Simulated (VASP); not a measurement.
# TiOs (Pm-3m) in VASP: a series of runs, part 2 of 2

VASP 6.6.1. Earlier steps stand in the parts before.

## 3. Relaxation of cell and atoms, LDA

INCAR

```
SYSTEM = TiOs
ALGO     = Normal         ! electronic algorithm
EDIFF    = 1E-7           ! SCF threshold, eV
EDIFFG   = -0.005         ! ionic threshold
ENCUT    = 600            ! plane-wave cutoff, eV
IBRION   = 2              ! ionic algorithm
ISIF     = 3              ! what is computed and relaxed
ISMEAR   = 0              ! smearing method
LASPH    = .TRUE.         ! aspherical terms in the spheres
LCHARG   = .FALSE.        ! write CHGCAR
LREAL    = .FALSE.        ! projectors in reciprocal space
LWAVE    = .FALSE.        ! write WAVECAR
NELM     = 100            ! most SCF steps
NSW      = 100            ! ionic steps
PREC     = Accurate       ! precision mode
SIGMA    = 0.1            ! smearing width, eV
```

KPOINTS

```
k-points
0
G
  12 12 12
  0 0 0
```

POSCAR

```
TiOs
1.0
    3.0398976917      0.0000000000      0.0000000000
    0.0000000000      3.0398976917      0.0000000000
    0.0000000000      0.0000000000      3.0398976917
Ti Os
1 1
Direct
    0.5000000000      0.5000000000      0.5000000000
    0.0000000000      0.0000000000      0.0000000000
```

Potentials or basis: VASP PAW LDA potentials, release 64 (Ti_sv, Os).

On the command line:

```sh
cat potpaw_LDA.64/Ti_sv/POTCAR potpaw_LDA.64/Os/POTCAR > POTCAR
mpirun -np 1 vasp_std > vasp.out
```

OUTCAR:

```text
SYSTEM = TiOs
   EDIFF = 1E-7
   EDIFFG = -0.005
   ENCUT = 600
   IBRION = 2
   ISIF = 3
   ISMEAR = 0
   LASPH = .TRUE.
   LREAL = .FALSE.
   NELM = 100
   NSW = 100
   PREC = Accurate

 ion  position               nearest neighbor table
   1  0.500  0.500  0.500-   2 2.63   2 2.63   2 2.63   2 2.63   2 2.63   2 2.63   2 2.63   2 2.63

   2  0.000  0.000  0.000-   1 2.63   1 2.63   1 2.63   1 2.63   1 2.63   1 2.63   1 2.63   1 2.63

  LATTYP: Found a simple cubic cell.
 ALAT       =     3.0398976917

  Lattice vectors:

 A1 = (   3.0398976917,   0.0000000000,   0.0000000000)
 A2 = (   0.0000000000,   3.0398976917,   0.0000000000)
 A3 = (   0.0000000000,   0.0000000000,   3.0398976917)

Analysis of symmetry for initial positions (statically):
=====================================================================
 Subroutine PRICEL returns:
 Original cell was already a primitive cell.

 Routine SETGRP: Setting up the symmetry group for a
 simple cubic supercell.

 Subroutine GETGRP returns: Found 48 space group operations
 (whereof 48 operations were pure point group operations)
 out of a pool of 48 trial point group operations.

The static configuration has the point symmetry O_h .

Analysis of symmetry for dynamics (positions and initial velocities):
=====================================================================
 Subroutine PRICEL returns:
 Original cell was already a primitive cell.

 Routine SETGRP: Setting up the symmetry group for a
 simple cubic supercell.

 Subroutine GETGRP returns: Found 48 space group operations
 (whereof 48 operations were pure point group operations)
 out of a pool of 48 trial point group operations.

The dynamic configuration has the point symmetry O_h .

 Subroutine INISYM returns: Found 48 space group operations
 (whereof 48 operations are pure point group operations),
 and found     1 'primitive' translations

----------------------------------------------------------------------------------------

                                     Primitive cell

  volume of cell :      28.0916

  direct lattice vectors                    reciprocal lattice vectors
     3.039897692  0.000000000  0.000000000     0.328958439  0.000000000  0.000000000
     0.000000000  3.039897692  0.000000000     0.000000000  0.328958439  0.000000000
     0.000000000  0.000000000  3.039897692     0.000000000  0.000000000  0.328958439

  length of vectors
     3.039897692  3.039897692  3.039897692     0.328958439  0.328958439  0.328958439

  position of ions in fractional coordinates (direct lattice)
     0.500000000  0.500000000  0.500000000
     0.000000000  0.000000000  0.000000000

  ion indices of the primitive-cell ions
   primitive index   ion index
                 1           1
                 2           2

----------------------------------------------------------------------------------------

 KPOINTS: k-points

Automatic generation of k-mesh.
 Grid dimensions read from file:
 generate k-points for:   12   12   12

 Generating k-lattice:

  Cartesian coordinates                     Fractional coordinates (reciprocal lattice)
[... 48 lines left out ...]
   NGX,Y,Z   is equivalent  to a cutoff of  13.13, 13.13, 13.13 a.u.
   NGXF,Y,Z  is equivalent  to a cutoff of  26.25, 26.25, 26.25 a.u.
 SYSTEM =  TiOs
   PREC   = accura    normal or accurate (medium, high low for compatibility)
   ISTART =      0    job   : 0-new  1-cont  2-samecut
   ICHARG =      2    charge: 1-file 2-atom 10-const
   ISPIN  =      1    spin polarized calculation?
   LNONCOLLINEAR =      F non collinear calculations
   LSORBIT =      F    spin-orbit coupling
   LASPH  =      T    aspherical Exc in radial PAW
   ENCUT  =  600.0 eV  44.10 Ry    6.64 a.u.   6.07  6.07  6.07*2*pi/ulx,y,z
   NELM   =    100;   NELMIN=  2; NELMDL= -5     # of ELM steps
   EDIFF  = 0.1E-06   stopping-criterion for ELM
   LREAL  =      F    real-space projection
   EDIFFG = -.5E-02   stopping-criterion for IOM
   NSW    =    100    number of steps for IOM
   IBRION =      2    ionic relax: 0-MD 1-quasi-New 2-CG
   NFREE  =      1    steps in history (QN), initial steepest desc. (CG)
   ISIF   =      3    stress and relaxation
   ISYM   =      2    0-nonsym 1-usesym 2-fastsym
   POTIM  = 0.5000    time-step for ionic-motion
   TEBEG  =    0.0;   TEEND  =   0.0 temperature during run
   PSTRESS=    0.0 pullay stress
   NELECT =      20.0000    total number of electrons
   NUPDOWN=      -1.0000    fix difference up-down
   EMIN   =  10.00;   EMAX   =-10.00  energy-range for DOS
   EFERMI =   0.00;   METHOD = LEGACY
   ISMEAR =     0;   SIGMA  =   0.10  broadening in eV -4-tet -1-fermi 0-gaus
   EFERMI_NEDOS =   21; number of points for ismear=-14 and -15
   IALGO  =     38    algorithm
   IMIX   =      4    mixing-type and parameters
     AMIX     =   0.40;   BMIX     =  1.00
     AMIX_MAG =   1.60;   BMIX_MAG =  1.00
  volume/ion in A,a.u.               =      14.05        94.79
  Fermi-wavevector in a.u.,A,eV,Ry     =   1.461815  2.762431 29.074347  2.136904
  Thomas-Fermi vector in A             =   2.578102
   LORBIT       =      0    0 simple, 1 ext, 2 COOP (PROOUT), +10 PAW based schemes
   GGA     = CA    functional components
   LHFCALC =     F    Hartree Fock is set to
   AEXX    =    0.0000 exact exchange contribution
   IVDW    =     0    specifies the selected vdW correction
   LEPSILON=     F    determine dielectric tensor
   LRPA    =     F    only Hartree local field effects (RPA)
 conjugate gradient relaxation of ions
 non-spin polarized calculation
 Gauss-broadening in eV      SIGMA  =   0.10
  energy-cutoff  :      600.00
  volume of cell :       28.09
 maximum number of plane-waves:       968
   NGX = 13   NGY = 13   NGZ = 13

--------------------------------------- Ionic step        1  -------------------------------------------

 number of electron      20.0000005 magnetization

 Free energy of the ion-electron system (eV)
  ---------------------------------------------------
  ext. energy  EPLUGINS =         0.00000000
  ---------------------------------------------------
  free energy    TOTEN  =       -22.69192820 eV

  energy without entropy =      -22.68979731  energy(sigma->0) =      -22.69086275

------------------------ aborting loop because EDIFF is reached ----------------------------------------

  FORCE on cell =-STRESS in cart. coord.  units (eV):
  Direction    XX          YY          ZZ          XY          YZ          ZX
  --------------------------------------------------------------------------------------
  -------------------------------------------------------------------------------------
  Total        0.0906604      0.0906604      0.0906604      0.0000000      0.0000000     -0.0000000
  in kB        5.1707256      5.1707256      5.1707256      0.0000000      0.0000000     -0.0000000
  external PRESSURE =       5.1707256 kB  Pullay stress =       0.0000000 kB
[... 59 lines left out ...]
--------------------------------------- Ionic step        3  -------------------------------------------

 number of electron      20.0000005 magnetization

 Free energy of the ion-electron system (eV)
  ---------------------------------------------------
  ext. energy  EPLUGINS =         0.00000000
  ---------------------------------------------------
  free energy    TOTEN  =       -22.69201322 eV

  energy without entropy =      -22.68989624  energy(sigma->0) =      -22.69095473

 E-fermi :   9.6993     XC(G=0): -13.5210

 val. band max:        9.6843073072   @ k =   0.4167   0.0833   0.0833
 cond. band min:       9.8658535127   @ k =   0.5000   0.5000   0.1667
 fundamental gap:      0.1815462055
 Fermi energy:         9.6993263714

 k-point     1 :       0.0000    0.0000    0.0000
  band No.  band energies     occupation
      1     -46.5014      2.00000
      2     -23.0222      2.00000
      3     -23.0222      2.00000
      4     -23.0222      2.00000
      5       1.1229      2.00000
      6       4.1932      2.00000
      7       4.1932      2.00000
      8       8.3418      2.00000
      9       8.3418      2.00000
     10       8.3418      2.00000
     11      11.6248      0.00000
     12      11.6248      0.00000
     13      13.5941      0.00000
     14      13.5941      0.00000
[... 377 lines left out ...]
      1     -46.4542      2.00000
      2     -23.2459      2.00000
      3     -23.1904      2.00000
      4     -22.9953      2.00000
      5       4.0951      2.00000
      6       4.7497      2.00000
      7       6.7140      2.00000
      8       7.0555      2.00000
      9       8.0376      2.00000
     10       9.0096      2.00000
     11      10.7800      0.00000
     12      11.4712      0.00000
     13      12.0832      0.00000
     14      13.1190      0.00000

 [... further k-points ...]
[... 5 lines left out ...]
  --------------------------------------------------------------------------------------
  -------------------------------------------------------------------------------------
  Total       -0.0005214     -0.0005214     -0.0005214     -0.0000000     -0.0000000      0.0000000
  in kB       -0.0296828     -0.0296828     -0.0296828     -0.0000000     -0.0000000      0.0000000
  external PRESSURE =      -0.0296828 kB  Pullay stress =       0.0000000 kB
[... 17 lines left out ...]
  FREE ENERGIE OF THE ION-ELECTRON SYSTEM (eV)
  ---------------------------------------------------
  free  energy   TOTEN  =       -22.6920132158 eV

  energy  without entropy=      -22.6898962392  energy(sigma->0) =      -22.69095473

 reached required accuracy - stopping structural energy minimisation
```

It took 45 s on 1 thread of Intel Xeon Platinum 8488C (Sapphire Rapids), shared host; peak memory 0.17 GiB.

What came out:

* Free energy: -22.6920 eV
* Relaxed volume: 14.07 Å³/atom
* Relaxed cell: a = 3.042 Å, b = 3.042 Å, c = 3.042 Å, α = 90.00°, β = 90.00°, γ = 90.00°
* Space group after relaxing (to 0.05 Å): Pm-3m (No. 221)
* Energy gained by relaxing: 0.0 meV/atom
* Ionic steps: 3
* Pressure after relaxing: 0.0 GPa
* Band gap on the k mesh: none (metal or under the smearing width)

Final structure:
```xyz
2
Lattice="3.0418 0.0000 0.0000 0.0000 3.0418 0.0000 0.0000 0.0000 3.0418" Properties=species:S:1:pos:R:3 pbc="T T T"
Ti    1.5209    1.5209    1.5209
Os    0.0000    0.0000    0.0000
```

The run has no spin-orbit coupling, so splittings on Os are missing.
